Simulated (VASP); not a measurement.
# LuP (I4mm) in VASP: a series of runs

LuP is run at these levels: PBEsol; tasks: single point.

Everything below comes from runs of VASP 6.6.1. Logs are shortened: lines on timing, memory, paths and dates and some standing lists are left out, and cuts for length are marked.

### Step 1. The cell of the first run

Symmetry: I4mm, No. 107, tetragonal system. The conventional cell has a = 3.906 Å, b = 3.906 Å, c = 5.524 Å, α = 90.00°, β = 90.00°, γ = 90.00°. Within 2.6 Å of Lu (site symmetry 4mm) lie 1 P at 1.93 Å. P (site symmetry 4mm) has 1 Lu at 1.93 Å within 2.6 Å.

### Step 2. Single point, PBEsol (shortest bond scaled by 0.7)

File INCAR:

```
PREC = Accurate
ENCUT = 520
EDIFF = 1E-6
ISMEAR = -1
SIGMA = 0.05
LREAL = F
LASPH = T
NELM = 80
ALGO = Normal
ISIF = 2
LWAVE = F
LCHARG = T
GGA = PS
LELF = T
LVHAR = T
NBANDS = 22
```

File KPOINTS:

```
Automatic mesh
0
Gamma
  9 9 9
```

File POSCAR:

```
LuP
1.0
    0.0000000000      2.7618574834      2.7618574834
    2.7618574834      0.0000000000      2.7618574834
    2.7618574834      2.7618574834      0.0000000000
Lu P
1 1
Direct
   -0.0750000000     -0.0750000000      0.0750000000
    0.5750000000      0.5750000000      0.4250000000
```

Potentials or basis: VASP PAW PBE potentials, release 64 (Lu, P).

Launch:

```
> cat potpaw_PBE.64/Lu/POTCAR potpaw_PBE.64/P/POTCAR > POTCAR
> mpirun -np 1 vasp_std > vasp.out
```

OUTCAR:

```text
PREC = Accurate
   ENCUT = 520
   EDIFF = 1E-6
   ISMEAR = -1
   LREAL = F
   LASPH = T
   NELM = 80
   ISIF = 2
   GGA = PS

 ion  position               nearest neighbor table
   1  0.925  0.925  0.075-   2 1.93   2 2.88   2 2.88   2 2.88   2 2.88
   2  0.575  0.575  0.425-   1 1.93   1 2.88   1 2.88   1 2.88   1 2.88

  LATTYP: Found a face centered cubic cell.
 ALAT       =     5.5237149668

  Lattice vectors:

 A1 = (   0.0000000000,   2.7618574834,   2.7618574834)
 A2 = (   2.7618574834,   0.0000000000,   2.7618574834)
 A3 = (   2.7618574834,   2.7618574834,   0.0000000000)

Analysis of symmetry for initial positions (statically):
=====================================================================
 Subroutine PRICEL returns:
 Original cell was already a primitive cell.

 Routine SETGRP: Setting up the symmetry group for a
 face centered cubic supercell.

 Subroutine GETGRP returns: Found  8 space group operations
 (whereof  8 operations were pure point group operations)
 out of a pool of 48 trial point group operations.

The static configuration has the point symmetry C_4v.

Analysis of symmetry for dynamics (positions and initial velocities):
=====================================================================
 Subroutine PRICEL returns:
 Original cell was already a primitive cell.

 Routine SETGRP: Setting up the symmetry group for a
 face centered cubic supercell.

 Subroutine GETGRP returns: Found  8 space group operations
 (whereof  8 operations were pure point group operations)
 out of a pool of 48 trial point group operations.

The dynamic configuration has the point symmetry C_4v.

 Subroutine INISYM returns: Found  8 space group operations
 (whereof  8 operations are pure point group operations),
 and found     1 'primitive' translations

----------------------------------------------------------------------------------------

                                     Primitive cell

  volume of cell :      42.1341

  direct lattice vectors                    reciprocal lattice vectors
     0.000000000  2.761857483  2.761857483    -0.181037582  0.181037582  0.181037582
     2.761857483  0.000000000  2.761857483     0.181037582 -0.181037582  0.181037582
     2.761857483  2.761857483  0.000000000     0.181037582  0.181037582 -0.181037582

  length of vectors
     3.905856310  3.905856310  3.905856310     0.313566290  0.313566290  0.313566290

  position of ions in fractional coordinates (direct lattice)
     0.925000000  0.925000000  0.075000000
     0.575000000  0.575000000  0.425000000

  ion indices of the primitive-cell ions
   primitive index   ion index
                 1           1
                 2           2

----------------------------------------------------------------------------------------

 KPOINTS: Automatic mesh

Automatic generation of k-mesh.
 Grid dimensions read from file:
 generate k-points for:    9    9    9

 Generating k-lattice:

  Cartesian coordinates                     Fractional coordinates (reciprocal lattice)
    -0.020115287  0.020115287  0.020115287     0.111111111  0.000000000  0.000000000
     0.020115287 -0.020115287  0.020115287     0.000000000  0.111111111  0.000000000
     0.020115287  0.020115287 -0.020115287     0.000000000  0.000000000  0.111111111

  Length of vectors
     0.034840699  0.034840699  0.034840699

  Shift w.r.t. Gamma in fractional coordinates (k-lattice)
     0.000000000  0.000000000  0.000000000

 Subroutine IBZKPT returns following result:
 ===========================================

 Found     75 irreducible k-points:

 Following reciprocal coordinates:
            Coordinates               Weight
  0.000000  0.000000  0.000000      1.000000
  0.111111  0.000000  0.000000      8.000000
  0.222222  0.000000  0.000000      8.000000
  0.333333  0.000000  0.000000      8.000000
  0.444444  0.000000  0.000000      8.000000
  0.111111  0.111111  0.000000      2.000000
[... 16 lines left out ...]
  0.000000  0.222222  0.222222      4.000000
  0.333333  0.222222  0.000000      8.000000
 [... further k-points ...]
   k-points           NKPTS =     75   k-points in BZ     NKDIM =     75   number of bands    NBANDS=     22
   number of dos      NEDOS =    301   number of ions     NIONS =      2
   total plane-waves  NPLWV =  27000
   dimension x,y,z NGX =    30 NGY =   30 NGZ =   30
   dimension x,y,z NGXF=    60 NGYF=   60 NGZF=   60
   ions per type =               1   1
   NGX,Y,Z   is equivalent  to a cutoff of  12.77, 12.77, 12.77 a.u.
   NGXF,Y,Z  is equivalent  to a cutoff of  25.54, 25.54, 25.54 a.u.
 SYSTEM =  unknown system
   PREC   = accura    normal or accurate (medium, high low for compatibility)
   ISTART =      0    job   : 0-new  1-cont  2-samecut
   ICHARG =      2    charge: 1-file 2-atom 10-const
   ISPIN  =      1    spin polarized calculation?
   LNONCOLLINEAR =      F non collinear calculations
   LSORBIT =      F    spin-orbit coupling
   LASPH  =      T    aspherical Exc in radial PAW
   ENCUT  =  520.0 eV  38.22 Ry    6.18 a.u.   7.26  7.26  7.26*2*pi/ulx,y,z
   NELM   =     80;   NELMIN=  2; NELMDL= -5     # of ELM steps
   EDIFF  = 0.1E-05   stopping-criterion for ELM
   LREAL  =      F    real-space projection
   EDIFFG = 0.1E-04   stopping-criterion for IOM
   NSW    =      0    number of steps for IOM
   IBRION =     -1    ionic relax: 0-MD 1-quasi-New 2-CG
   NFREE  =      0    steps in history (QN), initial steepest desc. (CG)
   ISIF   =      2    stress and relaxation
   ISYM   =      2    0-nonsym 1-usesym 2-fastsym
   POTIM  = 0.5000    time-step for ionic-motion
   TEBEG  =    0.0;   TEEND  =   0.0 temperature during run
   PSTRESS=    0.0 pullay stress
   NELECT =      30.0000    total number of electrons
   NUPDOWN=      -1.0000    fix difference up-down
   EMIN   =  10.00;   EMAX   =-10.00  energy-range for DOS
   EFERMI =   0.00;   METHOD = LEGACY
   ISMEAR =    -1;   SIGMA  =   0.05  broadening in eV -4-tet -1-fermi 0-gaus
   EFERMI_NEDOS =   21; number of points for ismear=-14 and -15
   IALGO  =     38    algorithm
   IMIX   =      4    mixing-type and parameters
     AMIX     =   0.40;   BMIX     =  1.00
     AMIX_MAG =   1.60;   BMIX_MAG =  1.00
  volume/ion in A,a.u.               =      21.07       142.17
  Fermi-wavevector in a.u.,A,eV,Ry     =   1.461854  2.762503 29.075881  2.137017
  Thomas-Fermi vector in A             =   2.578136
   LORBIT       =      0    0 simple, 1 ext, 2 COOP (PROOUT), +10 PAW based schemes
   GGA     = PS    functional components
   LHFCALC =     F    Hartree Fock is set to
   AEXX    =    0.0000 exact exchange contribution
   IVDW    =     0    specifies the selected vdW correction
   LEPSILON=     F    determine dielectric tensor
   LRPA    =     F    only Hartree local field effects (RPA)
 non-spin polarized calculation
  energy-cutoff  :      520.00
  volume of cell :       42.13
 maximum number of plane-waves:      1153
 NGX is ok and might be reduce to    30
   NGX = 15   NGY = 15   NGZ = 15

 number of electron      30.0000010 magnetization

 Free energy of the ion-electron system (eV)
  ---------------------------------------------------
  ext. energy  EPLUGINS =         0.00000000
  ---------------------------------------------------
  free energy    TOTEN  =        -9.48428898 eV

  energy without entropy =       -9.48315997  energy(sigma->0) =       -9.48372448

 E-fermi :   3.7013     XC(G=0): -10.9320

 val. band max:        3.6350021568   @ k =   0.2222   0.1111   0.3333
 cond. band min:       3.7883151688   @ k =   0.3333   0.3333   0.0000
 fundamental gap:      0.1533130120
 Fermi energy:         3.7013022361

 k-point     1 :       0.0000    0.0000    0.0000
  band No.  band energies     occupation
      1     -51.7968      2.00000
      2     -23.1820      2.00000
      3     -22.3498      2.00000
      4     -22.3498      2.00000
      5      -6.9550      2.00000
      6      -0.8854      2.00000
[... 14 lines left out ...]
     21      10.5342      0.00000
     22      10.9161      0.00000

 k-point     2 :       0.1111    0.0000    0.0000
  band No.  band energies     occupation
      1     -51.7961      2.00000
      2     -23.1931      2.00000
      3     -22.3647      2.00000
      4     -22.3531      2.00000
      5      -6.7851      2.00000
      6      -0.8839      2.00000
[... 14 lines left out ...]
     21      11.0825      0.00000
     22      11.5153      0.00000

 k-point     3 :       0.2222    0.0000    0.0000
  band No.  band energies     occupation
      1     -51.7943      2.00000
      2     -23.2223      2.00000
      3     -22.4009      2.00000
      4     -22.3615      2.00000
      5      -6.3196      2.00000
      6      -0.8982      2.00000
[... 14 lines left out ...]
     21      11.7820      0.00000
     22      12.6663      0.00000

 k-point     4 :       0.3333    0.0000    0.0000
  band No.  band energies     occupation
      1     -51.7923      2.00000
      2     -23.2569      2.00000
      3     -22.4393      2.00000
      4     -22.3710      2.00000
      5      -5.7002      2.00000
      6      -0.9634      2.00000
[... 14 lines left out ...]
     21      12.1821      0.00000
     22      13.3227      0.00000

 k-point     5 :       0.4444    0.0000    0.0000
  band No.  band energies     occupation
      1     -51.7910      2.00000
      2     -23.2803      2.00000
      3     -22.4628      2.00000
      4     -22.3771      2.00000
      5      -5.2067      2.00000
      6      -1.0967      2.00000
[... 417 lines left out ...]
 k-point    22 :       0.2222    0.2222    0.0000
  band No.  band energies     occupation
      1     -51.7933      2.00000
      2     -23.2669      2.00000
      3     -22.3808      2.00000
      4     -22.3808      2.00000
      5      -6.0873      2.00000
      6      -0.9090      2.00000
[... 14 lines left out ...]
     21      12.1568      0.00000
     22      13.6855      0.00000

 k-point    23 :       0.0000    0.2222    0.2222
  band No.  band energies     occupation
      1     -51.7936      2.00000
      2     -23.2155      2.00000
      3     -22.4226      2.00000
      4     -22.3730      2.00000
      5      -6.2191      2.00000
      6      -0.8736      2.00000
[... 14 lines left out ...]
     21      12.6939      0.00000
     22      12.8234      0.00000

 k-point    24 :       0.3333    0.2222    0.0000
  band No.  band energies     occupation
      1     -51.7917      2.00000
      2     -23.2993      2.00000
      3     -22.4028      2.00000
      4     -22.3923      2.00000
      5      -5.6755      2.00000
      6      -0.9109      2.00000
[... 14 lines left out ...]
     21      11.2573      0.00000
     22      13.9845      0.00000

 [... further k-points ...]

------------------------ aborting loop because EDIFF is reached ----------------------------------------

  FORCE on cell =-STRESS in cart. coord.  units (eV):
  Direction    XX          YY          ZZ          XY          YZ          ZX
  --------------------------------------------------------------------------------------
  -------------------------------------------------------------------------------------
  Total       -1.9433684     -1.9433684     30.0909292      0.0000000      0.0000000      0.0000000
  in kB      -73.8978700    -73.8978700   1144.2275287      0.0000000      0.0000000      0.0000000
  external PRESSURE =     332.1439295 kB  Pullay stress =       0.0000000 kB

 VOLUME and BASIS-vectors are now :
 -----------------------------------------------------------------------------
  energy-cutoff  :      520.00
  volume of cell :       42.13
      direct lattice vectors                 reciprocal lattice vectors
     0.000000000  2.761857483  2.761857483    -0.181037582  0.181037582  0.181037582
     2.761857483  0.000000000  2.761857483     0.181037582 -0.181037582  0.181037582
     2.761857483  2.761857483  0.000000000     0.181037582  0.181037582 -0.181037582

 POSITION                                       TOTAL-FORCE (eV/Angst)
 -----------------------------------------------------------------------------------
      2.76186      2.76186      5.10944         0.000000      0.000000     17.515329
      2.76186      2.76186      3.17614         0.000000      0.000000    -17.515329
 -----------------------------------------------------------------------------------
    total drift:                                0.000002      0.000002      0.000074

  FREE ENERGIE OF THE ION-ELECTRON SYSTEM (eV)
  ---------------------------------------------------
  free  energy   TOTEN  =        -9.4842889836 eV

  energy  without entropy=       -9.4831599749  energy(sigma->0) =       -9.48372448
```

Wall time 1.7 min (1 thread of Intel Xeon 8259CL, shared host); peak memory 0.23 GiB.

Results:

| Item | Value |
| --- | --- |
| Free energy | -9.4843 eV |
| Pressure | 33.2 GPa |
| Largest force | 17.515 eV/Å |
| Band gap on the k mesh | zero (bands 15 and 16 overlap by 0.26 eV) |

Forces in eV/Å, atoms in the order of the input:
```
Lu    0.000   0.000  17.515
P     0.000   0.000 -17.515
```

Caveat: the cell differs from its parent crystal (shortest bond scaled by 0.7); the stress differs along the axes, from -7 to 114 GPa; semilocal functionals underestimate gaps, and a narrow one can read as zero; the PAW data sets were made with another functional, which shifts forces and pressure a little; spin-orbit coupling is left out, which moves the levels of the heavy elements.

### Step 3. Single point, PBEsol (shortest bond scaled by 0.7)

File INCAR:

```
SYSTEM = LuP
PREC = Accurate
ENCUT = 520
EDIFF = 1E-7
ISMEAR = -1
SIGMA = 0.05
LREAL = .FALSE.
LASPH = .TRUE.
NELM = 80
ALGO = Normal
ISIF = 2
LWAVE = .FALSE.
LCHARG = .FALSE.
GGA = PS
NBANDS = 22
```

File KPOINTS:

```
Automatic mesh
0
G
  9 9 9
  0 0 0
```

POSCAR is that of step 2.

Potentials or basis: VASP PAW PBE potentials, release 64 (Lu, P).

Launch:

```
> cat potpaw_PBE.64/Lu/POTCAR potpaw_PBE.64/P/POTCAR > POTCAR
> mpirun -np 1 vasp_std > vasp.out
```

Run time: 2.3 min. Hardware: 1 thread of Intel Xeon 8259CL, shared host; peak memory 0.23 GiB.

Results (log left out):

```yaml
Free_energy: -9.4843 eV
Pressure: 33.2 GPa
Largest_force: 17.516 eV/Å
Band_gap_on_the_k_mesh: zero (bands 15 and 16 overlap by 0.26 eV)
```

Forces in eV/Å, atoms in the order of the input:
```
Lu    0.000   0.000  17.516
P     0.000   0.000 -17.516
```

Stress tensor (GPa, compression positive):
```
 -7.45   0.00   0.00
  0.00  -7.45   0.00
  0.00   0.00 114.37
```

Levels at points of the mesh, in eV from the Fermi level:
| k point | band 13 | band 14 | band 15 | band 16 | band 17 | band 18 |
| --- | --- | --- | --- | --- | --- | --- |
| (0.00, 0.00, 0.00) | -1.56 | -1.56 | -0.61 | 2.30 | 2.94 | 3.74 |

Caveat: the cell differs from its parent crystal (shortest bond scaled by 0.7); the stress differs along the axes, from -7 to 114 GPa; semilocal functionals underestimate gaps, and a narrow one can read as zero; the PAW data sets were made with another functional, which shifts forces and pressure a little; spin-orbit coupling is left out, which moves the levels of the heavy elements.

[end of part 1 of 2]

The gap in the log of VASP goes by the Fermi energy; the results here count the filled bands.